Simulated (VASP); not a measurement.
# InRh (Pm-3m) in VASP: further runs

The runs below take InRh through relaxation of the atoms, single point, with r2SCAN.

All numbers are computed with VASP 6.6.1; they aren't measurements. Logs are shortened: lines on timing, memory, paths and dates and some standing lists are left out, and cuts for length are marked.

## Step 1: The cell of the first run

The structure is cubic, space group Pm-3m (No. 221). The conventional cell has a = 3.206 Å, b = 3.206 Å, c = 3.206 Å, α = 90.00°, β = 90.00°, γ = 90.00°. Within 3.7 Å of In (site symmetry m-3m) lie 8 Rh at 2.78 Å and 6 In at 3.21 Å. Within 3.7 Å of Rh (site symmetry m-3m) lie 8 In at 2.78 Å and 6 Rh at 3.21 Å.

## Step 2: Relaxation of the atoms, r2SCAN

File POSCAR:

```
InRh
1.0
    3.2056413900      0.0000000000      0.0000000000
    0.0000000000      3.2056413900      0.0000000000
    0.0000000000      0.0000000000      3.2056413900
In Rh
1 1
Direct
    0.5000000000      0.5000000000      0.5000000000
    0.0000000000      0.0000000000      0.0000000000
```

File INCAR.step1:

```
SYSTEM = InRh
  PREC = Accurate
  ENCUT = 520
  ISMEAR = -1
  SIGMA = 0.1
  LREAL = .FALSE.
  LASPH = .TRUE.
  NELM = 60
  GGA = PE
  ALGO = Normal
  EDIFF = 1E-4
  LWAVE = .TRUE.
  LCHARG = .FALSE.
```

File INCAR.step2:

```
SYSTEM = InRh
  PREC = Accurate
  ENCUT = 520
  EDIFF = 1E-7
  ISMEAR = -1
  SIGMA = 0.1
  LREAL = .FALSE.
  LASPH = .TRUE.
  NELM = 60
  ALGO = Normal
  ISIF = 2
  LWAVE = .FALSE.
  LCHARG = .FALSE.
  METAGGA = R2SCAN
  LMIXTAU = .TRUE.
  IBRION = 2
  NSW = 50
  EDIFFG = -0.01
  ISTART = 1
```

File KPOINTS:

```
regular mesh
0
G
  10 10 10
  0 0 0
```

Potentials or basis: VASP PAW PBE potentials, release 64 (In_d, Rh_pv).

Command:

```console
cat potpaw_PBE.64/In_d/POTCAR potpaw_PBE.64/Rh_pv/POTCAR > POTCAR
cp INCAR.step1 INCAR
mpirun -np 1 vasp_std > vasp.out
cp INCAR.step2 INCAR
mpirun -np 1 vasp_std > vasp.out
```

OUTCAR:

```text
SYSTEM = InRh
   PREC = Accurate
   ENCUT = 520
   EDIFF = 1E-7
   ISMEAR = -1
   LREAL = .FALSE.
   LASPH = .TRUE.
   NELM = 60
   ISIF = 2
   METAGGA = R2SCAN
   IBRION = 2
   NSW = 50
   EDIFFG = -0.01
   ISTART = 1

 ion  position               nearest neighbor table
   1  0.500  0.500  0.500-   2 2.78   2 2.78   2 2.78   2 2.78   2 2.78   2 2.78   2 2.78   2 2.78

   2  0.000  0.000  0.000-   1 2.78   1 2.78   1 2.78   1 2.78   1 2.78   1 2.78   1 2.78   1 2.78

  LATTYP: Found a simple cubic cell.
 ALAT       =     3.2056413900

  Lattice vectors:

 A1 = (   3.2056413900,   0.0000000000,   0.0000000000)
 A2 = (   0.0000000000,   3.2056413900,   0.0000000000)
 A3 = (   0.0000000000,   0.0000000000,   3.2056413900)

Analysis of symmetry for initial positions (statically):
=====================================================================
 Subroutine PRICEL returns:
 Original cell was already a primitive cell.

 Routine SETGRP: Setting up the symmetry group for a
 simple cubic supercell.

 Subroutine GETGRP returns: Found 48 space group operations
[... 9 lines left out ...]

 Routine SETGRP: Setting up the symmetry group for a
 simple cubic supercell.

 Subroutine GETGRP returns: Found 48 space group operations
[... 11 lines left out ...]
                                     Primitive cell

  volume of cell :      32.9416

  direct lattice vectors                    reciprocal lattice vectors
     3.205641390  0.000000000  0.000000000     0.311950053  0.000000000  0.000000000
     0.000000000  3.205641390  0.000000000     0.000000000  0.311950053  0.000000000
     0.000000000  0.000000000  3.205641390     0.000000000  0.000000000  0.311950053

  length of vectors
     3.205641390  3.205641390  3.205641390     0.311950053  0.311950053  0.311950053

  position of ions in fractional coordinates (direct lattice)
     0.500000000  0.500000000  0.500000000
     0.000000000  0.000000000  0.000000000

  ion indices of the primitive-cell ions
   primitive index   ion index
                 1           1
                 2           2

----------------------------------------------------------------------------------------

 KPOINTS: regular mesh

Automatic generation of k-mesh.
 Grid dimensions read from file:
 generate k-points for:   10   10   10
[... 52 lines left out ...]
   NGX,Y,Z   is equivalent  to a cutoff of  12.45, 12.45, 12.45 a.u.
   NGXF,Y,Z  is equivalent  to a cutoff of  24.89, 24.89, 24.89 a.u.
 SYSTEM =  InRh
   PREC   = accura    normal or accurate (medium, high low for compatibility)
   ISTART =      1    job   : 0-new  1-cont  2-samecut
   ICHARG =      0    charge: 1-file 2-atom 10-const
   ISPIN  =      1    spin polarized calculation?
   LNONCOLLINEAR =      F non collinear calculations
   LSORBIT =      F    spin-orbit coupling
   LASPH  =      T    aspherical Exc in radial PAW
   ENCUT  =  520.0 eV  38.22 Ry    6.18 a.u.   5.96  5.96  5.96*2*pi/ulx,y,z
   NELM   =     60;   NELMIN=  2; NELMDL=  0     # of ELM steps
   EDIFF  = 0.1E-06   stopping-criterion for ELM
   LREAL  =      F    real-space projection
   EDIFFG = -.1E-01   stopping-criterion for IOM
   NSW    =     50    number of steps for IOM
   IBRION =      2    ionic relax: 0-MD 1-quasi-New 2-CG
   NFREE  =      1    steps in history (QN), initial steepest desc. (CG)
   ISIF   =      2    stress and relaxation
   ISYM   =      2    0-nonsym 1-usesym 2-fastsym
   POTIM  = 0.5000    time-step for ionic-motion
   TEBEG  =    0.0;   TEEND  =   0.0 temperature during run
   PSTRESS=    0.0 pullay stress
   NELECT =      28.0000    total number of electrons
   NUPDOWN=      -1.0000    fix difference up-down
   EMIN   =  10.00;   EMAX   =-10.00  energy-range for DOS
   EFERMI =   0.00;   METHOD = LEGACY
   ISMEAR =    -1;   SIGMA  =   0.10  broadening in eV -4-tet -1-fermi 0-gaus
   EFERMI_NEDOS =   21; number of points for ismear=-14 and -15
   IALGO  =     38    algorithm
   IMIX   =      4    mixing-type and parameters
     AMIX     =   0.40;   BMIX     =  1.00
     AMIX_MAG =   1.60;   BMIX_MAG =  1.00
  volume/ion in A,a.u.               =      16.47       111.15
  Fermi-wavevector in a.u.,A,eV,Ry     =   1.550765  2.930520 32.720258  2.404871
  Thomas-Fermi vector in A             =   2.655381
   LORBIT       =      0    0 simple, 1 ext, 2 COOP (PROOUT), +10 PAW based schemes
   METAGGA = R2SCAN    functional components
   LHFCALC =     F    Hartree Fock is set to
   AEXX    =    0.0000 exact exchange contribution
   IVDW    =     0    specifies the selected vdW correction
   LEPSILON=     F    determine dielectric tensor
   LRPA    =     F    only Hartree local field effects (RPA)
 conjugate gradient relaxation of ions
 non-spin polarized calculation
  energy-cutoff  :      520.00
  volume of cell :       32.94
 maximum number of plane-waves:       912
 NGX is ok and might be reduce to    24
   NGX = 11   NGY = 11   NGZ = 11

 number of electron      28.0000003 magnetization

 Free energy of the ion-electron system (eV)
  ---------------------------------------------------
  ext. energy  EPLUGINS =         0.00000000
  ---------------------------------------------------
  free energy    TOTEN  =       -47.73535849 eV

  energy without entropy =      -47.70132377  energy(sigma->0) =      -47.71834113

 E-fermi :  11.3919     XC(G=0): -13.8265

 val. band max:       11.3837534162   @ k =   0.4000   0.4000   0.0000
 cond. band min:      11.4035025002   @ k =   0.5000   0.4000   0.2000
 fundamental gap:      0.0197490840
 Fermi energy:        11.3918557830

 k-point     1 :       0.0000    0.0000    0.0000
  band No.  band energies     occupation
      1     -36.1698      2.00000
      2     -36.1698      2.00000
      3     -36.1698      2.00000
      4      -4.2070      2.00000
      5      -4.2070      2.00000
      6      -3.6981      2.00000
[... 481 lines left out ...]
      5      -3.8858      2.00000
      6      -3.8158      2.00000
[... 10 lines left out ...]
     17      18.1768      0.00000
     18      23.2012      0.00000

 [... further k-points ...]
[... 5 lines left out ...]
  --------------------------------------------------------------------------------------
  -------------------------------------------------------------------------------------
  Total        0.1486465      0.1486465      0.1486465      0.0000000      0.0000000     -0.0000000
  in kB        7.2297043      7.2297043      7.2297043      0.0000000      0.0000000     -0.0000000
  external PRESSURE =       7.2297043 kB  Pullay stress =       0.0000000 kB

 VOLUME and BASIS-vectors are now :
 -----------------------------------------------------------------------------
  energy-cutoff  :      520.00
  volume of cell :       32.94
      direct lattice vectors                 reciprocal lattice vectors
     3.205641390  0.000000000  0.000000000     0.311950053  0.000000000  0.000000000
     0.000000000  3.205641390  0.000000000     0.000000000  0.311950053  0.000000000
     0.000000000  0.000000000  3.205641390     0.000000000  0.000000000  0.311950053

 POSITION                                       TOTAL-FORCE (eV/Angst)
 -----------------------------------------------------------------------------------
      1.60282      1.60282      1.60282         0.000000      0.000000      0.000000
      0.00000      0.00000      0.00000         0.000000      0.000000      0.000000
 -----------------------------------------------------------------------------------
    total drift:                                0.000000      0.000000     -0.000000

  FREE ENERGIE OF THE ION-ELECTRON SYSTEM (eV)
  ---------------------------------------------------
  free  energy   TOTEN  =       -47.7353584909 eV

  energy  without entropy=      -47.7013237718  energy(sigma->0) =      -47.71834113

 reached required accuracy - stopping structural energy minimisation
```

OUTCAR.step1:

```text
SYSTEM = InRh
   PREC = Accurate
   ENCUT = 520
   ISMEAR = -1
   LREAL = .FALSE.
   LASPH = .TRUE.
[... 726 lines left out ...]
      1.60282      1.60282      1.60282         0.000000      0.000000      0.000000
      0.00000      0.00000      0.00000         0.000000      0.000000      0.000000
 -----------------------------------------------------------------------------------
    total drift:                                0.000000      0.000000     -0.000000

  FREE ENERGIE OF THE ION-ELECTRON SYSTEM (eV)
  ---------------------------------------------------
  free  energy   TOTEN  =       -10.6056849741 eV

  energy  without entropy=      -10.5700210317  energy(sigma->0) =      -10.58785300
```

It took 64 s on 1 thread of Intel Xeon Platinum 8175M at 2.50GHz (Skylake/Cascade Lake), shared host; peak memory 0.17 GiB.

What came out:

```yaml
Free_energy: -47.7354 eV
Pressure_after_relaxing: 0.7 GPa
Band_gap_on_the_k_mesh: zero (band 14 reaches 13.12 eV, above the bottom of band 15 at 10.85 eV)
```

Final structure:
```
In Rh
1.0
     3.20564    0.00000    0.00000
     0.00000    3.20564    0.00000
     0.00000    0.00000    3.20564
In Rh
1 1
Cartesian
  1.6028 1.6028 1.6028
  0.0000 0.0000 0.0000
```

Levels at points of the mesh, in eV from the Fermi level:
```
           k point  band 10  band 11  band 12  band 13  band 14  band 15  band 16  band 17  band 18
(0.00, 0.00, 0.00)    -3.52    -3.52    -1.34    -1.34    -1.34     4.89     4.89     4.89    11.60
(0.50, 0.00, 0.00)    -6.42    -3.51    -2.76    -2.76    -1.45     0.06    10.41    11.31    11.31
(0.50, 0.50, 0.00)    -3.13    -2.42    -2.42    -1.93    -1.93    -0.54     3.08     3.78    10.61
(0.50, 0.50, 0.50)    -4.99    -4.99    -0.48    -0.48     0.61     4.39     4.39     4.39     5.87
```

Caveat: the relaxation stopped at its first step, so nothing moved; the PAW data sets were made with another functional, which shifts forces and pressure a little; spin-orbit coupling is left out, which moves the levels of the heavy elements.

(Continued in part 2 of 2.)
